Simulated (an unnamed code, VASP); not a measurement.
## Cross-check of SnO2 (P4_2/mnm) between VASP and the unnamed code

Aim: how closely do two programs agree when they are given the same cell, functional and k mesh? The cell is taken from a series of runs on this material, whose earlier steps may have relaxed, scaled, displaced or heated it; both programs get it as it stands.

Program: the unnamed code. Level of theory: plane waves, with VASP 6.6.1 beside it; HSE06. Results are calculated unless marked as measured.

### Step 1. Set-up

Symmetry: Pnnm, No. 58, orthorhombic system. The conventional cell has a = 4.768 Å, b = 4.768 Å, c = 3.212 Å, α = 90.00°, β = 90.00°, γ = 90.00°. Sn has 6 O at 2.07 Å nearest. O has 3 Sn at 2.07 Å nearest. Farther neighbours and most contacts between anions are not listed.

As a file:

```xyz
12
Lattice="4.7678 4.7678 0.0000 -4.7678 4.7678 0.0000 0.0000 0.0000 3.2119" Properties=species:S:1:pos:R:3 pbc="T T T"
Sn   -2.3839    2.3839    1.6060
Sn    2.3839    2.3839    1.6060
Sn    0.0000    0.0000    0.0000
Sn    0.0000    4.7678    0.0000
O    -3.8236    3.8653    1.6057
O     0.9442    3.8653    1.6057
O     3.8236    5.6704    1.6062
O    -0.9442    5.6704    1.6062
O     1.4397    1.4813    3.2116
O     1.4397    6.2492    3.2116
O    -1.4397    3.2865    0.0003
O    -1.4397    8.0543    0.0003
```

### Step 2. VASP: single point, HSE06

A single point takes one fixed geometry, so differences don't come from the geometry; what else differs is listed under the comparison.

Lines of VASP's logs that name or quote its potential files are left out.

The run reads the wave functions of an earlier VASP run, which isn't shown here.

File INCAR:

```
SYSTEM = SnO2
PREC = Accurate
ENCUT = 520
EDIFF = 1E-06
NELM = 100
ISMEAR = 0
SIGMA = 0.01
LREAL = .FALSE.
ALGO = Normal
LHFCALC = .TRUE.
AEXX = 0.25
GGA = PE
HFSCREEN = 0.208
LASPH = .TRUE.
NBANDS = 64
PRECFOCK = Fast
LORBIT = 11
LWAVE = .FALSE.
LCHARG = .FALSE.
ISIF = 2
```

File POSCAR:

```
SnO2
1.0
    4.7678119600      4.7678119600      0.0000000000
   -4.7678119600      4.7678119600      0.0000000000
    0.0000000000      0.0000000000      3.2119025800
Sn O
4 8
Direct
    0.0000000000      0.5000000000      0.5000000000
    0.5000000000      0.0000000000      0.5000000000
    0.0000000000      0.0000000000      0.0000000000
    0.5000000000      0.5000000000      0.0000000000
    0.0043691306      0.8063281017      0.4999212254
    0.5043691306      0.3063281017      0.4999212254
    0.9956308694      0.1936718983      0.5000787746
    0.4956308694      0.6936718983      0.5000787746
    0.3063281017      0.0043691306      0.9999212254
    0.8063281017      0.5043691306      0.9999212254
    0.1936718983      0.4956308694      0.0000787746
    0.6936718983      0.9956308694      0.0000787746
```

File KPOINTS:

```
Automatic mesh
0
Gamma
1 1 3
0 0 0
```

Potentials, in the order of the species: Sn_d and O (PBE family, release 64).

Started as:

```sh
> export OMP_NUM_THREADS=3
> mpirun -np 1 vasp_std
```

Numbers of over 12 decimals in the logs are rounded to 6 here.

The program printed:

```text
[banner, memory and clock lines left out]
running    1 mpi-ranks, on    1 nodes
 distrk:  each k-point on    1 cores,    1 groups
 distr:  one band on    1 cores,    1 groups
 Offloading initialized ...    1 GPUs detected
 POSCAR found type information on POSCAR SnO
 POSCAR found :  2 types and      12 ions
 LDA part: xc-table for (Slater+PW92), standard interpolation
 found WAVECAR, reading the header
 POSCAR, INCAR and KPOINTS ok, starting setup
 FFT: planning ... GRIDC
 FFT: planning ... GRID_SOFT
 FFT: planning ... GRID
 reading WAVECAR
 the WAVECAR file was read successfully
 initial charge from wavefunction
 entering main loop
       N       E                     dE             d eps       ncg     rms          rms(c)
DAV:   1    -0.947977072550E+02   -0.94798E+02   -0.22638E+00   320   0.946E+00    0.203E+00
DAV:   2    -0.948415600336E+02   -0.43853E-01   -0.18466E-01   328   0.209E+00    0.166E+00
DAV:   3    -0.948347070558E+02    0.68530E-02   -0.12463E-02   416   0.847E-01    0.110E+00
DAV:   4    -0.948332545262E+02    0.14525E-02   -0.34854E-03   368   0.332E-01    0.667E-01
DAV:   5    -0.948326984959E+02    0.55603E-03   -0.40645E-04   296   0.138E-01    0.391E-01
DAV:   6    -0.948325104892E+02    0.18801E-03   -0.14688E-04   280   0.754E-02    0.230E-01
DAV:   7    -0.948324559436E+02    0.54546E-04   -0.32703E-05   360   0.431E-02    0.138E-01
DAV:   8    -0.948324403070E+02    0.15637E-04   -0.12579E-05   328   0.280E-02    0.832E-02
DAV:   9    -0.948324365505E+02    0.37565E-05   -0.40267E-06   264   0.159E-02    0.499E-02
DAV:  10    -0.948324361285E+02    0.42194E-06   -0.20749E-06   192   0.997E-03
   1 F= -.94832436E+02 E0= -.94832436E+02  d E =-.327775E-16
```

From OUTCAR (step 2):

```text
ion  position               nearest neighbor table
   1  0.000  0.500  0.500-   5 2.07   7 2.07  10 2.07  11 2.07  11 2.07  10 2.07   4 3.73   3 3.73
                             4 3.73   3 3.73   3 3.73   3 3.73   4 3.73   4 3.73
   2  0.500  0.000  0.500-   6 2.07   8 2.07   9 2.07  12 2.07  12 2.07   9 2.07   4 3.73   3 3.73
                             4 3.73   3 3.73   4 3.73   4 3.73   3 3.73   3 3.73
   3  0.000  0.000  0.000-   9 2.07  12 2.07   5 2.07   7 2.07   7 2.07   5 2.07   2 3.73   1 3.73
                             2 3.73   1 3.73   1 3.73   1 3.73   2 3.73   2 3.73
   4  0.500  0.500  0.000-  10 2.07  11 2.07   6 2.07   8 2.07   8 2.07   6 2.07   2 3.73   1 3.73
                             2 3.73   1 3.73   2 3.73   2 3.73   1 3.73   1 3.73
   5  0.004  0.806  0.500-   1 2.07   3 2.07   3 2.07
   6  0.504  0.306  0.500-   2 2.07   4 2.07   4 2.07
   7  0.996  0.194  0.500-   1 2.07   3 2.07   3 2.07
   8  0.496  0.694  0.500-   2 2.07   4 2.07   4 2.07
   9  0.306  0.004  1.000-   3 2.07   2 2.07   2 2.07
  10  0.806  0.504  1.000-   4 2.07   1 2.07   1 2.07
  11  0.194  0.496  0.000-   4 2.07   1 2.07   1 2.07
  12  0.694  0.996  0.000-   3 2.07   2 2.07   2 2.07

  LATTYP: Found a simple tetragonal cell.
 ALAT       =     6.7427043367
 C/A-ratio  =     0.4763522794

 Subroutine GETGRP returns: Found  4 space group operations
 (whereof  2 operations were pure point group operations)

The static configuration has the point symmetry S_2 .
 The point group associated with its full space group is C_2h.

 Found      2 irreducible k-points:

   k-points           NKPTS =      2   k-points in BZ     NKDIM =      3   number of bands    NBANDS=     64

   dimension x,y,z NGX =    50 NGY =   50 NGZ =   24
   dimension x,y,z NGXF=   100 NGYF=  100 NGZF=   48

   ENCUT  =  520.0 eV  38.22 Ry    6.18 a.u.  12.54 12.54  5.97*2*pi/ulx,y,z

   NELECT =     104.0000    total number of electrons

 k-points in reciprocal lattice and weights: Automatic mesh
   0.00000000  0.00000000  0.00000000       0.333
   0.00000000  0.00000000  0.33333333       0.667

  exchange ACFDT corr.  =         0.00000000  see jH, gK, PRB 81, 115126

 average (electrostatic) potential at core
       1 -93.6909       2 -93.6909       3 -93.6909       4 -93.6909       5 -61.8506
       6 -61.8506       7 -61.8506       8 -61.8506       9 -61.8506      10 -61.8506
      11 -61.8506      12 -61.8506

 E-fermi :   4.6119

 k-point     1 :       0.0000    0.0000    0.0000
  band No.  band energies     occupation
    ...
     48       3.5925      2.00000
     49       3.5925      2.00000
     50       3.8387      2.00000
     51       3.8569      2.00000
     52       4.5557      2.00000
     53       7.4088      0.00000
     54      11.1856      0.00000
     55      11.1856      0.00000
     56      12.5757      0.00000
     57      12.6649      0.00000
    ...

 k-point     2 :       0.0000    0.0000    0.3333
  band No.  band energies     occupation
    ...
     48       3.6491      2.00000
     49       3.6491      2.00000
     50       3.6837      2.00000
     51       3.7716      2.00000
     52       3.7717      2.00000
     53      11.1330      0.00000
     54      11.4446      0.00000
     55      11.4446      0.00000
     56      13.5117      0.00000
     57      15.2903      0.00000
    ...

  Total       -0.9765305     -0.5216000     -7.4791161      0.0000000     -0.0068139      0.0000000
  in kB      -10.7143487     -5.7229189    -82.0597629      0.0000000     -0.0747614      0.0000000
  external PRESSURE =     -32.8323435 kB  Pullay stress =       0.0000000 kB

  energy-cutoff  :      520.00
  volume of cell :      146.03
      direct lattice vectors                 reciprocal lattice vectors
     4.767811960  4.767811960  0.000000000     0.104869908  0.104869908 -0.000000000
    -4.767811960  4.767811960  0.000000000    -0.104869908  0.104869908  0.000000000
     0.000000000  0.000000000  3.211902580     0.000000000 -0.000000000  0.311341946

 POSITION                                       TOTAL-FORCE (eV/Angst)
 -----------------------------------------------------------------------------------
     -2.38391      2.38391      1.60595         0.000000      0.000000     -0.000000
      2.38391      2.38391      1.60595         0.000000      0.000000     -0.000000
      0.00000      0.00000      0.00000         0.000000     -0.000000     -0.000000
      0.00000      4.76781      0.00000         0.000000      0.000000     -0.000000
     -3.82359      3.86525      1.60570        -0.157060      0.122756      0.002930
      0.94422      3.86525      1.60570        -0.157060      0.122756      0.002930
      3.82359      5.67037      1.60620         0.157060     -0.122756     -0.002930
     -0.94422      5.67037      1.60620         0.157060     -0.122756     -0.002930
      1.43968      1.48135      3.21165         0.157060      0.122756      0.002930
      1.43968      6.24916      3.21165         0.157060      0.122756      0.002930
     -1.43968      3.28647      0.00025        -0.157060     -0.122756     -0.002930
     -1.43968      8.05428      0.00025        -0.157060     -0.122756     -0.002930
 -----------------------------------------------------------------------------------
    total drift:                               -0.000007     -0.000012      0.000012

  FREE ENERGIE OF THE ION-ELECTRON SYSTEM (eV)
  ---------------------------------------------------
  free  energy   TOTEN  =       -94.8324361285 eV

  energy  without entropy=      -94.8324361285  energy(sigma->0) =      -94.83243613

 total charge
# of ion       s       p       d       tot
------------------------------------------
    1        0.819   1.119  10.368  12.306
    2        0.819   1.119  10.368  12.306
    3        0.819   1.119  10.368  12.306
    4        0.819   1.119  10.368  12.306
    5        1.559   3.540   0.000   5.099
    6        1.559   3.540   0.000   5.099
    7        1.559   3.540   0.000   5.099
    8        1.559   3.540   0.000   5.099
    9        1.559   3.540   0.000   5.099
   10        1.559   3.540   0.000   5.099
   11        1.559   3.540   0.000   5.099
   12        1.559   3.540   0.000   5.099
--------------------------------------------------
tot         15.750  32.797  41.470  90.017
```

The run ends at a pressure of -3.28 GPa, with forces up to 0.20 eV/Å.

[end of part 1 of 2]

[Lines on the potential files, build, host, timing and source positions are cut from VASP's logs without a mark.]

[Logs are printed without paths, hosts, clocks, repeated set-up lines and the standing remarks that a program may print on its own settings, such as how far it seeks lower states.]

[Hosts, paths, dates, database ids (printed as entryN), source tags and the programs' standing remarks are cut or masked in the printed files.]

[VASP runs that did not converge can be left out without a line of their own.]
